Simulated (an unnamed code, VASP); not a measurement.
# GaN: VASP beside the unnamed code, part 2 of 3

One calculation is typed for both programs; each brings its own data sets. How far apart do they land? The cell is taken from a series of runs on this material, whose earlier steps may have relaxed, scaled, displaced or heated it; both programs get it as it stands.

VASP 6.6.1 and the unnamed code.

So far: Starting point; VASP: zone-centre phonons, PBE.

### Step 2. VASP: zone-centre phonons, PBE (continued)

Level of this step: PBE; plane waves and PAW (N, Ga_d) (VASP).

OUTCAR, selected parts (step 2):

```text
ion  position               nearest neighbor table
   1  0.333  0.667  0.376-   4 1.99   4 1.99   4 1.99   3 2.00
   2  0.667  0.333  0.876-   3 1.99   3 1.99   3 1.99   4 2.00
   3  0.333  0.667  0.999-   2 1.99   2 1.99   2 1.99   1 2.00
   4  0.667  0.333  0.499-   1 1.99   1 1.99   1 1.99   2 2.00

  LATTYP: Found a hexagonal cell.
 ALAT       =     3.2609329965
 C/A-ratio  =     1.6292068960

 Subroutine GETGRP returns: Found 12 space group operations
 (whereof  6 operations were pure point group operations)

The static configuration has the point symmetry C_3v.
 The point group associated with its full space group is C_6v.

 Found    185 irreducible k-points:

   k-points           NKPTS =    185   k-points in BZ     NKDIM =    185   number of bands    NBANDS=     24

   dimension x,y,z NGX =    28 NGY =   28 NGZ =   42
   dimension x,y,z NGXF=    56 NGYF=   56 NGZF=   84

   ENCUT  =  600.0 eV  44.10 Ry    6.64 a.u.   6.51  6.51 10.61*2*pi/ulx,y,z

   NELECT =      36.0000    total number of electrons

 k-points in reciprocal lattice and weights: Automatic mesh
   0.00000000  0.00000000  0.00000000       0.000
   0.05555556 -0.00000000  0.00000000       0.002
   0.11111111 -0.00000000  0.00000000       0.002
   0.16666667 -0.00000000  0.00000000       0.002
   0.22222222 -0.00000000  0.00000000       0.002
   0.27777778 -0.00000000  0.00000000       0.002
   0.33333333 -0.00000000  0.00000000       0.002
   0.38888889 -0.00000000  0.00000000       0.002
   0.44444444 -0.00000000  0.00000000       0.002
[...]
-1.630466498  2.824050815  0.000000000     0.000000000  0.354101277  0.000000000
     0.000000000  0.000000000  5.312734525     0.000000000  0.000000000  0.188226985

 POSITION                                       TOTAL-FORCE (eV/Angst)
 -----------------------------------------------------------------------------------
     -0.00000      1.88270      1.99719         0.000000     -0.000000     -0.000290
      1.63047      0.94135      4.65356        -0.000000      0.000000     -0.000290
     -0.00000      1.88270      5.30782         0.000000     -0.000000      0.000290
      1.63047      0.94135      2.65145        -0.000000      0.000000      0.000290
 -----------------------------------------------------------------------------------
    total drift:                                0.000000     -0.000000      0.000885

 MACROSCOPIC STATIC DIELECTRIC TENSOR (including local field effects in DFT)
 ------------------------------------------------------
           6.183996    -0.000000     0.000000
          -0.000000     6.183996     0.000000
           0.000000     0.000000     6.399492
 ------------------------------------------------------

 PIEZOELECTRIC TENSOR (including local field effects)  for field in x, y, z        (C/m^2)
          XX          YY          ZZ          XY          YZ          ZX
  --------------------------------------------------------------------------------
  x     0.00000     0.00000    -0.00000     0.00000    -0.00000     0.56154
  y     0.00000    -0.00000    -0.00000     0.00000     0.56154    -0.00000
  z     0.52597     0.52597    -1.06384    -0.00000     0.00000     0.00000

 BORN EFFECTIVE CHARGES (including local field effects) (in |e|, cummulative output)
 ---------------------------------------------------------------------------------
 ion    1
    1    -2.65056     0.00000     0.00000
    2     0.00000    -2.65056     0.00000
    3    -0.00000     0.00000    -2.79778
 ion    2
    1    -2.65056     0.00000    -0.00000
    2     0.00000    -2.65056     0.00000
    3     0.00000     0.00000    -2.79778
 ion    3
    1     2.65056    -0.00000     0.00000
    2    -0.00000     2.65056    -0.00000
    3     0.00000     0.00000     2.79778
 ion    4
    1     2.65056    -0.00000    -0.00000
    2    -0.00000     2.65056     0.00000
    3    -0.00000     0.00000     2.79778

 Eigenvectors and eigenvalues of the dynamical matrix
 ----------------------------------------------------

   1 f  =   18.645499 THz   117.153128 2PiTHz  621.946917 cm-1    77.111555 meV
             X         Y         Z           dx          dy          dz
     -0.000000  1.882701  1.997192    -0.000000   -0.000000   -0.707063
      1.630466  0.941350  4.653560    -0.000000    0.000000    0.707063
     -0.000000  1.882701  5.307818     0.000000    0.000000    0.007833
      1.630466  0.941350  2.651450     0.000000    0.000000   -0.007833

   2 f  =   14.889461 THz    93.553243 2PiTHz  496.658963 cm-1    61.577836 meV
             X         Y         Z           dx          dy          dz
     -0.000000  1.882701  1.997192    -0.508572    0.434423   -0.000000
      1.630466  0.941350  4.653560     0.508572   -0.434423   -0.000000
     -0.000000  1.882701  5.307818    -0.174437    0.149004    0.000000
      1.630466  0.941350  2.651450     0.174437   -0.149004    0.000000

   3 f  =   14.889461 THz    93.553243 2PiTHz  496.658963 cm-1    61.577836 meV
             X         Y         Z           dx          dy          dz
     -0.000000  1.882701  1.997192    -0.434423   -0.508572    0.000000
      1.630466  0.941350  4.653560     0.434423    0.508572    0.000000
     -0.000000  1.882701  5.307818    -0.149004   -0.174437   -0.000000
      1.630466  0.941350  2.651450     0.149004    0.174437   -0.000000

   4 f  =   14.743819 THz    92.638146 2PiTHz  491.800860 cm-1    60.975508 meV
             X         Y         Z           dx          dy          dz
     -0.000000  1.882701  1.997192    -0.490700    0.419157   -0.000000
      1.630466  0.941350  4.653560    -0.490700    0.419157   -0.000000
     -0.000000  1.882701  5.307818     0.219743   -0.187705    0.000000
      1.630466  0.941350  2.651450     0.219743   -0.187705    0.000000

   5 f  =   14.743819 THz    92.638146 2PiTHz  491.800860 cm-1    60.975508 meV
             X         Y         Z           dx          dy          dz
     -0.000000  1.882701  1.997192    -0.419157   -0.490700    0.000000
      1.630466  0.941350  4.653560    -0.419157   -0.490700    0.000000
     -0.000000  1.882701  5.307818     0.187705    0.219743   -0.000000
      1.630466  0.941350  2.651450     0.187705    0.219743   -0.000000

   6 f  =   14.030097 THz    88.153699 2PiTHz  467.993661 cm-1    58.023793 meV
             X         Y         Z           dx          dy          dz
     -0.000000  1.882701  1.997192    -0.000000   -0.000000   -0.645128
      1.630466  0.941350  4.653560    -0.000000   -0.000000   -0.645128
     -0.000000  1.882701  5.307818     0.000000    0.000000    0.289500
      1.630466  0.941350  2.651450     0.000000    0.000000    0.289500

   7 f  =    9.201146 THz    57.812506 2PiTHz  306.917195 cm-1    38.052865 meV
             X         Y         Z           dx          dy          dz
     -0.000000  1.882701  1.997192     0.000000    0.000000   -0.007833
      1.630466  0.941350  4.653560     0.000000   -0.000000    0.007833
     -0.000000  1.882701  5.307818    -0.000000   -0.000000   -0.707063
      1.630466  0.941350  2.651450     0.000000   -0.000000    0.707063

   8 f  =    4.095200 THz    25.730903 2PiTHz  136.601184 cm-1    16.936381 meV
             X         Y         Z           dx          dy          dz
     -0.000000  1.882701  1.997192    -0.174434    0.149007    0.000000
      1.630466  0.941350  4.653560     0.174434   -0.149007    0.000000
     -0.000000  1.882701  5.307818     0.508565   -0.434432    0.000000
      1.630466  0.941350  2.651450    -0.508565    0.434432    0.000000

   9 f  =    4.095200 THz    25.730903 2PiTHz  136.601184 cm-1    16.936381 meV
             X         Y         Z           dx          dy          dz
     -0.000000  1.882701  1.997192     0.149007    0.174434   -0.000000
      1.630466  0.941350  4.653560    -0.149007   -0.174434    0.000000
     -0.000000  1.882701  5.307818    -0.434432   -0.508565    0.000000
      1.630466  0.941350  2.651450     0.434432    0.508565    0.000000

  10 f/i=    0.003704 THz     0.023271 2PiTHz    0.123541 cm-1     0.015317 meV
             X         Y         Z           dx          dy          dz
     -0.000000  1.882701  1.997192     0.246437    0.150960    0.000000
      1.630466  0.941350  4.653560     0.246437    0.150960    0.000000
     -0.000000  1.882701  5.307818     0.550310    0.337103    0.000000
      1.630466  0.941350  2.651450     0.550310    0.337103    0.000000

  11 f/i=    0.003704 THz     0.023271 2PiTHz    0.123541 cm-1     0.015317 meV
             X         Y         Z           dx          dy          dz
     -0.000000  1.882701  1.997192    -0.150960    0.246437    0.000000
      1.630466  0.941350  4.653560    -0.150960    0.246437    0.000000
     -0.000000  1.882701  5.307818    -0.337103    0.550310    0.000000
      1.630466  0.941350  2.651450    -0.337103    0.550310    0.000000

  12 f/i=    0.007383 THz     0.046392 2PiTHz    0.246285 cm-1     0.030535 meV
             X         Y         Z           dx          dy          dz
     -0.000000  1.882701  1.997192     0.000000   -0.000000    0.289500
      1.630466  0.941350  4.653560     0.000000   -0.000000    0.289500
     -0.000000  1.882701  5.307818     0.000000   -0.000000    0.645128
      1.630466  0.941350  2.651450     0.000000   -0.000000    0.645128

 MACROSCOPIC STATIC DIELECTRIC TENSOR IONIC CONTRIBUTION
 ------------------------------------------------------
           5.013361    -0.000000     0.000000
          -0.000000     5.013361     0.000000
           0.000000     0.000000     6.159978
 ------------------------------------------------------

 ELASTIC MODULI CONTR FROM IONIC RELAXATION (kBar)
 Direction    XX          YY          ZZ          XY          YZ          ZX
 --------------------------------------------------------------------------------
 XX        -326.7516    171.5819    143.8423      0.0000     -0.0000      0.0000
 YY         171.5819   -326.7516    143.8423      0.0000     -0.0000     -0.0000
 ZZ         143.8423    143.8423   -266.6837     -0.0000      0.0000      0.0000
 XY           0.0000      0.0000     -0.0000   -249.1668     -0.0000     -0.0000
 YZ           0.0000      0.0000      0.0000     -0.0000    -67.8871      0.0000
 ZX           0.0000     -0.0000      0.0000     -0.0000      0.0000    -74.0943
 --------------------------------------------------------------------------------

 PIEZOELECTRIC TENSOR IONIC CONTR  for field in x, y, z        (C/m^2)
          XX          YY          ZZ          XY          YZ          ZX
  --------------------------------------------------------------------------------
  x     0.00000    -0.00000     0.00000     0.00000     0.00000    -0.57349
  y    -0.00000     0.00000     0.00000    -0.00000    -0.54895     0.00000
  z    -0.65050    -0.65050     1.20604     0.00000    -0.00000    -0.00000
```

[end of part 2 of 3]

[Lines on the potential files, build, host, timing and source positions are cut from VASP's logs without a mark.]

[Logs are printed without paths, hosts, clocks, repeated set-up lines and the standing remarks that a program may print on its own settings, such as how far it seeks lower states.]

[Hosts, paths, dates, database ids (printed as entryN), source tags and the programs' standing remarks are cut or masked in the printed files.]

[VASP runs that did not converge can be left out without a line of their own.]
